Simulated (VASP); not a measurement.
# ZrHg (P4/mmm) in VASP: further runs, part 2 of 2

VASP 6.6.1. Earlier steps stand in the parts before.

### Step 3. Single point, r2SCAN

This run uses another cell than the first one, of 20.32 Å³/atom, 1.021 times its volume.

The input, POSCAR:

```
ZrHg
1.0
    3.0973168300      0.0000000000      0.0000000000
    0.0000000000      3.0973168300      0.0000000000
    0.0000000000      0.0000000000      4.2369268500
Zr Hg
1 1
Direct
    0.5000000000      0.5000000000      0.5000000000
    0.0000000000      0.0000000000      0.0000000000
```

The input, INCAR.step1:

```
SYSTEM = ZrHg
ALGO = Normal ; EDIFF = 1E-4
ENCUT = 520 ; GGA = PE
ISMEAR = -1 ; LASPH = .TRUE.
LCHARG = .FALSE. ; LREAL = .FALSE.
LWAVE = .TRUE. ; NBANDS = 19
NELM = 80 ; PREC = Accurate
SIGMA = 0.1
```

The input, INCAR.step2:

```
SYSTEM = ZrHg
ALGO = Normal ; EDIFF = 1E-6
ENCUT = 520 ; ISIF = 2
ISMEAR = -1 ; ISTART = 1
LASPH = .TRUE. ; LCHARG = .FALSE.
LMIXTAU = .TRUE. ; LREAL = .FALSE.
LWAVE = .FALSE. ; METAGGA = R2SCAN
NBANDS = 19 ; NELM = 80
PREC = Accurate ; SIGMA = 0.1
```

The input, KPOINTS:

```
k-points
0
G
  11 11 8
  0 0 0
```

Potentials or basis: VASP PAW PBE potentials, release 64 (Zr_sv, Hg).

The run is started by

```
> cat potpaw_PBE.64/Zr_sv/POTCAR potpaw_PBE.64/Hg/POTCAR > POTCAR
> cp INCAR.step1 INCAR
> mpirun -np 1 vasp_std > vasp.out
> cp INCAR.step2 INCAR
> mpirun -np 1 vasp_std > vasp.out
```

OUTCAR:

```text
SYSTEM = ZrHg
   EDIFF = 1E-6
   ENCUT = 520
   ISIF = 2
   ISMEAR = -1
   ISTART = 1
   LASPH = .TRUE.
   LREAL = .FALSE.
   METAGGA = R2SCAN
   NELM = 80
   PREC = Accurate

 ion  position               nearest neighbor table
   1  0.500  0.500  0.500-   2 3.05   2 3.05   2 3.05   2 3.05   2 3.05   2 3.05   2 3.05   2 3.05

   2  0.000  0.000  0.000-   1 3.05   1 3.05   1 3.05   1 3.05   1 3.05   1 3.05   1 3.05   1 3.05

  LATTYP: Found a simple tetragonal cell.
 ALAT       =     3.0973168300
 C/A-ratio  =     1.3679345971

  Lattice vectors:

 A1 = (   3.0973168300,   0.0000000000,   0.0000000000)
 A2 = (   0.0000000000,   3.0973168300,   0.0000000000)
 A3 = (   0.0000000000,   0.0000000000,   4.2369268500)

Analysis of symmetry for initial positions (statically):
=====================================================================
 Subroutine PRICEL returns:
 Original cell was already a primitive cell.

 Routine SETGRP: Setting up the symmetry group for a
 simple tetragonal supercell.

 Subroutine GETGRP returns: Found 16 space group operations
 (whereof 16 operations were pure point group operations)
 out of a pool of 16 trial point group operations.

The static configuration has the point symmetry D_4h.

Analysis of symmetry for dynamics (positions and initial velocities):
=====================================================================
 Subroutine PRICEL returns:
 Original cell was already a primitive cell.

 Routine SETGRP: Setting up the symmetry group for a
 simple tetragonal supercell.

 Subroutine GETGRP returns: Found 16 space group operations
 (whereof 16 operations were pure point group operations)
 out of a pool of 16 trial point group operations.

The dynamic configuration has the point symmetry D_4h.

 Subroutine INISYM returns: Found 16 space group operations
 (whereof 16 operations are pure point group operations),
 and found     1 'primitive' translations

----------------------------------------------------------------------------------------

                                     Primitive cell

  volume of cell :      40.6464

  direct lattice vectors                    reciprocal lattice vectors
     3.097316830  0.000000000  0.000000000     0.322860093  0.000000000  0.000000000
     0.000000000  3.097316830  0.000000000     0.000000000  0.322860093  0.000000000
     0.000000000  0.000000000  4.236926850     0.000000000  0.000000000  0.236020124

  length of vectors
     3.097316830  3.097316830  4.236926850     0.322860093  0.322860093  0.236020124

  position of ions in fractional coordinates (direct lattice)
     0.500000000  0.500000000  0.500000000
     0.000000000  0.000000000  0.000000000

  ion indices of the primitive-cell ions
   primitive index   ion index
                 1           1
                 2           2

----------------------------------------------------------------------------------------

 KPOINTS: k-points

Automatic generation of k-mesh.
 Grid dimensions read from file:
 generate k-points for:   11   11    8

 Generating k-lattice:

  Cartesian coordinates                     Fractional coordinates (reciprocal lattice)
     0.029350918  0.000000000  0.000000000     0.090909091  0.000000000  0.000000000
     0.000000000  0.029350918  0.000000000     0.000000000  0.090909091  0.000000000
     0.000000000  0.000000000  0.029502515     0.000000000  0.000000000  0.125000000

  Length of vectors
     0.029350918  0.029350918  0.029502515

  Shift w.r.t. Gamma in fractional coordinates (k-lattice)
     0.000000000  0.000000000  0.000000000

 Subroutine IBZKPT returns following result:
 ===========================================

 Found    105 irreducible k-points:

 Following reciprocal coordinates:
            Coordinates               Weight
  0.000000  0.000000  0.000000      1.000000
  0.090909  0.000000  0.000000      4.000000
  0.181818  0.000000  0.000000      4.000000
  0.272727  0.000000  0.000000      4.000000
  0.363636  0.000000  0.000000      4.000000
  0.454545  0.000000  0.000000      4.000000
[... 16 lines left out ...]
  0.090909  0.000000  0.125000      8.000000
  0.181818  0.000000  0.125000      8.000000
 [... further k-points ...]
   k-points           NKPTS =    105   k-points in BZ     NKDIM =    105   number of bands    NBANDS=     19
   number of dos      NEDOS =    301   number of ions     NIONS =      2
   total plane-waves  NPLWV =  18432
   dimension x,y,z NGX =    24 NGY =   24 NGZ =   32
   dimension x,y,z NGXF=    48 NGYF=   48 NGZF=   64
   ions per type =               1   1
   NGX,Y,Z   is equivalent  to a cutoff of  12.88, 12.88, 12.56 a.u.
   NGXF,Y,Z  is equivalent  to a cutoff of  25.76, 25.76, 25.11 a.u.
 SYSTEM =  ZrHg
   PREC   = accura    normal or accurate (medium, high low for compatibility)
   ISTART =      1    job   : 0-new  1-cont  2-samecut
   ICHARG =      0    charge: 1-file 2-atom 10-const
   ISPIN  =      1    spin polarized calculation?
   LNONCOLLINEAR =      F non collinear calculations
   LSORBIT =      F    spin-orbit coupling
   LASPH  =      T    aspherical Exc in radial PAW
   ENCUT  =  520.0 eV  38.22 Ry    6.18 a.u.   5.76  5.76  7.88*2*pi/ulx,y,z
   NELM   =     80;   NELMIN=  2; NELMDL=  0     # of ELM steps
   EDIFF  = 0.1E-05   stopping-criterion for ELM
   LREAL  =      F    real-space projection
   EDIFFG = 0.1E-04   stopping-criterion for IOM
   NSW    =      0    number of steps for IOM
   IBRION =     -1    ionic relax: 0-MD 1-quasi-New 2-CG
   NFREE  =      0    steps in history (QN), initial steepest desc. (CG)
   ISIF   =      2    stress and relaxation
   ISYM   =      2    0-nonsym 1-usesym 2-fastsym
   POTIM  = 0.5000    time-step for ionic-motion
   TEBEG  =    0.0;   TEEND  =   0.0 temperature during run
   PSTRESS=    0.0 pullay stress
   NELECT =      24.0000    total number of electrons
   NUPDOWN=      -1.0000    fix difference up-down
   EMIN   =  10.00;   EMAX   =-10.00  energy-range for DOS
   EFERMI =   0.00;   METHOD = LEGACY
   ISMEAR =    -1;   SIGMA  =   0.10  broadening in eV -4-tet -1-fermi 0-gaus
   EFERMI_NEDOS =   21; number of points for ismear=-14 and -15
   IALGO  =     38    algorithm
   IMIX   =      4    mixing-type and parameters
     AMIX     =   0.40;   BMIX     =  1.00
     AMIX_MAG =   1.60;   BMIX_MAG =  1.00
  volume/ion in A,a.u.               =      20.32       137.15
  Fermi-wavevector in a.u.,A,eV,Ry     =   1.373424  2.595394 25.664565  1.886292
  Thomas-Fermi vector in A             =   2.498942
   LORBIT       =      0    0 simple, 1 ext, 2 COOP (PROOUT), +10 PAW based schemes
   METAGGA = R2SCAN    functional components
   LHFCALC =     F    Hartree Fock is set to
   AEXX    =    0.0000 exact exchange contribution
   IVDW    =     0    specifies the selected vdW correction
   LEPSILON=     F    determine dielectric tensor
   LRPA    =     F    only Hartree local field effects (RPA)
 non-spin polarized calculation
  energy-cutoff  :      520.00
  volume of cell :       40.65
 maximum number of plane-waves:      1110
 NGX is ok and might be reduce to    24
   NGX = 11   NGY = 11   NGZ = 15

 number of electron      24.0000000 magnetization

 Free energy of the ion-electron system (eV)
  ---------------------------------------------------
  ext. energy  EPLUGINS =         0.00000000
  ---------------------------------------------------
  free energy    TOTEN  =       -72.58175394 eV

  energy without entropy =      -72.52625314  energy(sigma->0) =      -72.55400354

 E-fermi :   7.3922     XC(G=0): -12.6973

 val. band max:        7.3900851767   @ k =   0.2727   0.2727   0.3750
 cond. band min:       7.4019679675   @ k =   0.1818   0.1818   0.5000
 fundamental gap:      0.0118827908
 Fermi energy:         7.3922294460

 k-point     1 :       0.0000    0.0000    0.0000
  band No.  band energies     occupation
      1     -43.2379      2.00000
      2     -20.7319      2.00000
      3     -20.1561      2.00000
      4     -20.1561      2.00000
      5      -2.1021      2.00000
      6      -1.4767      2.00000
[... 11 lines left out ...]
     18      15.9792      0.00000
     19      16.4971      0.00000
[... 485 lines left out ...]
 k-point    24 :       0.1818    0.0000    0.1250
  band No.  band energies     occupation
      1     -43.2152      2.00000
      2     -20.7161      2.00000
      3     -20.3867      2.00000
      4     -20.1374      2.00000
      5      -1.5474      2.00000
      6      -1.0110      2.00000
[... 11 lines left out ...]
     18      17.9070      0.00000
     19      18.0079      0.00000

 [... further k-points ...]

------------------------ aborting loop because EDIFF is reached ----------------------------------------

  FORCE on cell =-STRESS in cart. coord.  units (eV):
  Direction    XX          YY          ZZ          XY          YZ          ZX
  --------------------------------------------------------------------------------------
  -------------------------------------------------------------------------------------
  Total        1.3504282      1.3504282      1.3616002      0.0000000      0.0000000      0.0000000
  in kB       53.2304139     53.2304139     53.6707846      0.0000000      0.0000000      0.0000000
  external PRESSURE =      53.3772042 kB  Pullay stress =       0.0000000 kB

 VOLUME and BASIS-vectors are now :
 -----------------------------------------------------------------------------
  energy-cutoff  :      520.00
  volume of cell :       40.65
      direct lattice vectors                 reciprocal lattice vectors
     3.097316830  0.000000000  0.000000000     0.322860093  0.000000000  0.000000000
     0.000000000  3.097316830  0.000000000     0.000000000  0.322860093  0.000000000
     0.000000000  0.000000000  4.236926850     0.000000000  0.000000000  0.236020124

 POSITION                                       TOTAL-FORCE (eV/Angst)
 -----------------------------------------------------------------------------------
      1.54866      1.54866      2.11846         0.000000      0.000000      0.000000
      0.00000      0.00000      0.00000         0.000000      0.000000      0.000000
 -----------------------------------------------------------------------------------
    total drift:                                0.000000      0.000000     -0.000000

  FREE ENERGIE OF THE ION-ELECTRON SYSTEM (eV)
  ---------------------------------------------------
  free  energy   TOTEN  =       -72.5817539443 eV

  energy  without entropy=      -72.5262531430  energy(sigma->0) =      -72.55400354
```

It took 70 s on 1 thread of Intel Xeon 6975P-C (Granite Rapids), shared host; peak memory 0.22 GiB.

What came out:

- Free energy: -72.5818 eV
- Pressure: 5.3 GPa
- Band gap on the k mesh: zero (band 12 reaches 8.25 eV, above the bottom of band 13 at 6.80 eV)

Caveat: the PAW data sets were made with another functional, which shifts forces and pressure a little; spin-orbit coupling is left out, which moves the levels of the heavy elements.

### Step 4. Single point, r2SCAN

This run uses another cell than the first one, of 20.75 Å³/atom, 1.043 times its volume.

The input, POSCAR:

```
ZrHg
1.0
    3.1186783100      0.0000000000      0.0000000000
    0.0000000000      3.1186783100      0.0000000000
    0.0000000000      0.0000000000      4.2661479600
Zr Hg
1 1
Direct
    0.5000000000      0.5000000000      0.5000000000
    0.0000000000      0.0000000000      0.0000000000
```

The input, INCAR.step1:

```
  ALGO = Normal
  EDIFF = 1E-4
  ENCUT = 520
  GGA = PE
  ISMEAR = -1
  LASPH = T
  LCHARG = F
  LREAL = F
  LWAVE = T
  NBANDS = 19
  NELM = 100
  PREC = Accurate
  SIGMA = 0.1
```

The input, INCAR.step2:

```
  ALGO = Normal
  EDIFF = 1E-6
  ENCUT = 520
  ISIF = 2
  ISMEAR = -1
  ISTART = 1
  LASPH = T
  LCHARG = F
  LMIXTAU = T
  LREAL = F
  LWAVE = F
  METAGGA = R2SCAN
  NBANDS = 19
  NELM = 100
  PREC = Accurate
  SIGMA = 0.1
```

The input, KPOINTS:

```
k-points
0
Gamma
  11 11 8
```

The run is started by

```
> cat potpaw_PBE.64/Zr_sv/POTCAR potpaw_PBE.64/Hg/POTCAR > POTCAR
> cp INCAR.step1 INCAR
> mpirun -np 1 vasp_std > vasp.out
> cp INCAR.step2 INCAR
> mpirun -np 1 vasp_std > vasp.out
```

It took 66 s on 1 thread of Intel Xeon 6975P-C (Granite Rapids), shared host; peak memory 0.22 GiB.

The run converged. Its results:

| Item | Value |
| --- | --- |
| Free energy | -72.6031 eV |
| Pressure | 2.7 GPa |
| Band gap on the k mesh | zero (band 12 reaches 8.01 eV, above the bottom of band 13 at 6.61 eV) |

Stress tensor (GPa, compression positive):
```
2.74 0.00 0.00
0.00 2.74 0.00
0.00 0.00 2.51
```

Levels at points of the mesh, in eV from the Fermi level:
```csv
k point,band 9,band 10,band 11,band 12,band 13,band 14,band 15,band 16
"(0.00, 0.00, 0.00)",-7.46,-7.01,-0.96,-0.62,1.30,3.59,3.59,4.80
"(0.00, 0.00, 0.50)",-7.00,-6.71,-4.74,-1.29,1.31,2.24,2.24,4.70
```

Caveat: the PAW data sets were made with another functional, which shifts forces and pressure a little; spin-orbit coupling is left out, which moves the levels of the heavy elements.

### Step 5. Overview

```csv
cell,gap on the mesh (eV),pressure (GPa)
"a = 3.076, b = 3.076, c = 4.207 Å, 2 atoms",none,8.3
"a = 3.097, b = 3.097, c = 4.237 Å, 2 atoms",none,5.3
"a = 3.119, b = 3.119, c = 4.266 Å, 2 atoms",none,2.7
```

Alike in all rows: task single point; level r2SCAN; potentials or basis VASP PAW PBE potentials, release 64 (Zr_sv, Hg); no spin polarisation; k mesh 11 × 11 × 8; cutoff (eV) 520; smearing fermi-dirac 0.1 eV.

Caveats: the PAW data sets were made with another functional, which shifts forces and pressure a little; spin-orbit coupling is left out, which moves the levels of the heavy elements.

Total energies depend on the potentials used, so only differences within one code and one set of settings carry meaning.
